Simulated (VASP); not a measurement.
# TaRu (P4/mmm) in VASP: a series of runs, part 3 of 3

VASP 6.6.1.

### Step 4. Relaxation of cell and atoms, PBEsol

This run uses another cell than the first one, of 15.79 Å³/atom.

Contents of INCAR:

```
SYSTEM = TaRu
  ALGO = Fast
  EDIFF = 1E-7
  EDIFFG = -0.005
  ENCUT = 600
  GGA = PS
  IBRION = 2
  ISIF = 3
  ISMEAR = 0
  LASPH = .TRUE.
  LCHARG = .FALSE.
  LREAL = .FALSE.
  LWAVE = .FALSE.
  NELM = 100
  NSW = 100
  PREC = Accurate
  SIGMA = 0.1
```

Contents of KPOINTS:

```
k-points
0
G
  14 14 12
  0 0 0
```

Contents of POSCAR:

```
TaRu
1.0
    3.0529993009      0.0000000000      0.0000000000
    0.0000000000      3.0529993009      0.0000000000
    0.0000000000      0.0000000000      3.3889992239
Ta Ru
1 1
Direct
    0.5000000000      0.5000000000      0.5000000000
    0.0000000000      0.0000000000      0.0000000000
```

Potentials or basis: VASP PAW PBE potentials, release 64 (Ta_pv, Ru_pv).

On the command line:

```console
cat potpaw_PBE.64/Ta_pv/POTCAR potpaw_PBE.64/Ru_pv/POTCAR > POTCAR
mpirun -np 1 vasp_std > vasp.out
```

OUTCAR:

```text
SYSTEM = TaRu
   EDIFF = 1E-7
   EDIFFG = -0.005
   ENCUT = 600
   GGA = PS
   IBRION = 2
   ISIF = 3
   ISMEAR = 0
   LASPH = .TRUE.
   LREAL = .FALSE.
   NELM = 100
   NSW = 100
   PREC = Accurate

 ion  position               nearest neighbor table
   1  0.500  0.500  0.500-   2 2.74   2 2.74   2 2.74   2 2.74   2 2.74   2 2.74   2 2.74   2 2.74

   2  0.000  0.000  0.000-   1 2.74   1 2.74   1 2.74   1 2.74   1 2.74   1 2.74   1 2.74   1 2.74

  LATTYP: Found a simple tetragonal cell.
 ALAT       =     3.0529993009
 C/A-ratio  =     1.1100556829

  Lattice vectors:

 A1 = (   3.0529993009,   0.0000000000,   0.0000000000)
 A2 = (   0.0000000000,   3.0529993009,   0.0000000000)
 A3 = (   0.0000000000,   0.0000000000,   3.3889992239)

Analysis of symmetry for initial positions (statically):
[... 216 lines left out ...]
 cond. band min:      10.1595748806   @ k =   0.3571   0.0714   0.2500
 fundamental gap:      0.0154722474
 Fermi energy:        10.1446182016

 k-point     1 :       0.0000    0.0000    0.0000
  band No.  band energies     occupation
      1     -32.8560      2.00000
      2     -32.7748      2.00000
      3     -32.7748      2.00000
      4     -24.4965      2.00000
      5     -24.3159      2.00000
      6     -24.3159      2.00000
[... 590 lines left out ...]
--------------------------------------- Ionic step        6  -------------------------------------------

 number of electron      25.0000002 magnetization

 Free energy of the ion-electron system (eV)
  ---------------------------------------------------
  ext. energy  EPLUGINS =         0.00000000
  ---------------------------------------------------
  free energy    TOTEN  =       -23.30604623 eV

  energy without entropy =      -23.29831175  energy(sigma->0) =      -23.30217899

 E-fermi :   9.4059     XC(G=0): -13.5109

 val. band max:        9.3965252886   @ k =   0.1429   0.1429   0.4167
 cond. band min:       9.4150737186   @ k =   0.5000   0.4286   0.1667
 fundamental gap:      0.0185484300
 Fermi energy:         9.4059356704

 k-point     1 :       0.0000    0.0000    0.0000
  band No.  band energies     occupation
      1     -33.4826      2.00000
      2     -33.4297      2.00000
      3     -33.4297      2.00000
      4     -25.3324      2.00000
      5     -25.1772      2.00000
      6     -25.1772      2.00000
[... 476 lines left out ...]
  FREE ENERGIE OF THE ION-ELECTRON SYSTEM (eV)
  ---------------------------------------------------
  free  energy   TOTEN  =       -23.3060462304 eV

  energy  without entropy=      -23.2983117498  energy(sigma->0) =      -23.30217899

 reached required accuracy - stopping structural energy minimisation
```

OSZICAR:

```text
N       E                     dE             d eps       ncg     rms          rms(c)
DAV:   1     0.234740968682E+03    0.23474E+03   -0.15989E+04  8064   0.179E+03
DAV:   2    -0.202153087764E+02   -0.25496E+03   -0.25331E+03  9872   0.483E+02
[... 67 lines left out ...]
DAV:   1    -0.233061851158E+02   -0.15760E-03   -0.75280E-03  8888   0.800E-01    0.757E-02
RMM:   2    -0.233060758769E+02    0.10924E-03   -0.10493E-04  8071   0.966E-02    0.365E-02
RMM:   3    -0.233060502481E+02    0.25629E-04   -0.71537E-05  8204   0.649E-02    0.193E-02
RMM:   4    -0.233060455665E+02    0.46817E-05   -0.28782E-05  8404   0.421E-02    0.592E-03
RMM:   5    -0.233060460925E+02   -0.52603E-06   -0.66163E-06  9178   0.154E-02    0.418E-03
RMM:   6    -0.233060462035E+02   -0.11100E-06   -0.93582E-07  6780   0.572E-03    0.305E-03
RMM:   7    -0.233060462304E+02   -0.26859E-07   -0.10639E-07  4871   0.271E-03
   6 F= -.23306046E+02 E0= -.23302179E+02  d E =-.614455E-03
```

CONTCAR:

```text
TaRu
   1.00000000000000
     3.0241984804597575    0.0000000000000000    0.0000000000000000
     0.0000000000000000    3.0241984804597575    0.0000000000000000
    -0.0000000000000000    0.0000000000000000    3.3877481948742685
  Ta              Ru
     1     1
Direct
     0.5000000000000000    0.5000000000000000    0.5000000000000000
     0.0000000000000000    0.0000000000000000    0.0000000000000000

  0.00000000E+00  0.00000000E+00  0.00000000E+00
  0.00000000E+00  0.00000000E+00  0.00000000E+00
```

Wall time 6.8 min (1 thread of Intel Xeon 8259CL, shared host); peak memory 0.3 GiB.

What came out:

| Property | Result |
| --- | --- |
| Free energy | -23.3060 eV |
| Relaxed volume | 15.49 Å³/atom |
| Relaxed cell | a = 3.024 Å, b = 3.024 Å, c = 3.388 Å, α = 90.00°, β = 90.00°, γ = 90.00° |
| Space group after relaxing (to 0.1 Å) | P4/mmm (No. 123) |
| Energy gained by relaxing | 5.5 meV/atom |
| Ionic steps | 6 |
| Pressure after relaxing | 0.0 GPa |
| Band gap on the k mesh | zero (an odd number of electrons rules out a gap without spin polarisation) |

Step by step:
| step | energy change (eV) | largest force (eV/Å) | pressure (GPa) | volume (Å³) |
| --- | --- | --- | --- | --- |
| 1 | 0.0000 | 0.0000 | -5.11 | 31.59 |
| 2 | 0.0718 | 0.0000 | 16.96 | 29.34 |
| 3 | -0.0103 | 0.0000 | -0.01 | 30.98 |
| 4 | -0.0103 | 0.0000 | 0.11 | 30.97 |
| 5 | -0.0109 | 0.0000 | 0.03 | 30.98 |
| 6 | -0.0109 | 0.0000 | 0.02 | 30.98 |

Final structure:
```
CELL_PARAMETERS angstrom
3.02420 0.00000 0.00000
0.00000 3.02420 0.00000
0.00000 0.00000 3.38775
ATOMIC_POSITIONS crystal
Ta 0.50000 0.50000 0.50000
Ru 0.00000 0.00000 0.00000
```

Levels at points of the mesh, in eV from the Fermi level:
```csv
k point,band 8,band 9,band 10,band 11,band 12,band 13,band 14,band 15,band 16
"(0.00, 0.00, 0.00)",-5.98,-5.74,-2.38,-2.38,-1.43,0.42,1.90,4.49,4.62
"(0.50, 0.00, 0.00)",-4.35,-3.61,-2.62,-2.09,-1.97,-1.17,-0.73,0.53,1.83
"(0.50, 0.50, 0.00)",-5.98,-4.67,-4.67,0.37,1.29,1.51,1.51,3.18,4.84
"(0.00, 0.00, 0.50)",-4.88,-3.98,-2.60,-1.77,-1.77,-0.76,0.04,0.90,0.90
"(0.50, 0.00, 0.50)",-5.84,-3.47,-3.44,-0.88,0.61,0.67,0.71,1.06,4.41
"(0.50, 0.50, 0.50)",-3.41,-3.41,-3.29,-2.57,-2.57,-0.33,0.40,3.80,5.39
```

Caveat: the PAW data sets were made with another functional, which shifts forces and pressure a little; spin-orbit coupling is left out, which moves the levels of the heavy elements.

### Step 5. Overview

```tsv
task	cell	k mesh	cutoff (eV)	gap on the mesh (eV)	pressure (GPa)
single point	a = 3.023, b = 3.023, c = 3.387 Å, 2 atoms	14 × 14 × 12	520	none	0.2
single point	a = 3.387, b = 6.761, c = 3.023 Å, angles 26.6, 90.0, 90.0°, 2 atoms	10 × 5 × 25	520	none	0.4
relaxation of cell and atoms	relaxed from a = 3.053, b = 3.053, c = 3.389 Å, 2 atoms	14 × 14 × 12	600	none	0.0
```

Alike in all rows: level PBEsol; potentials or basis VASP PAW PBE potentials, release 64 (Ta_pv, Ru_pv); no spin polarisation; smearing gaussian 0.1 eV.

Caveats: the PAW data sets were made with another functional, which shifts forces and pressure a little; spin-orbit coupling is left out, which moves the levels of the heavy elements.

Total energies depend on the potentials used, so only differences within one code and one set of settings carry meaning.
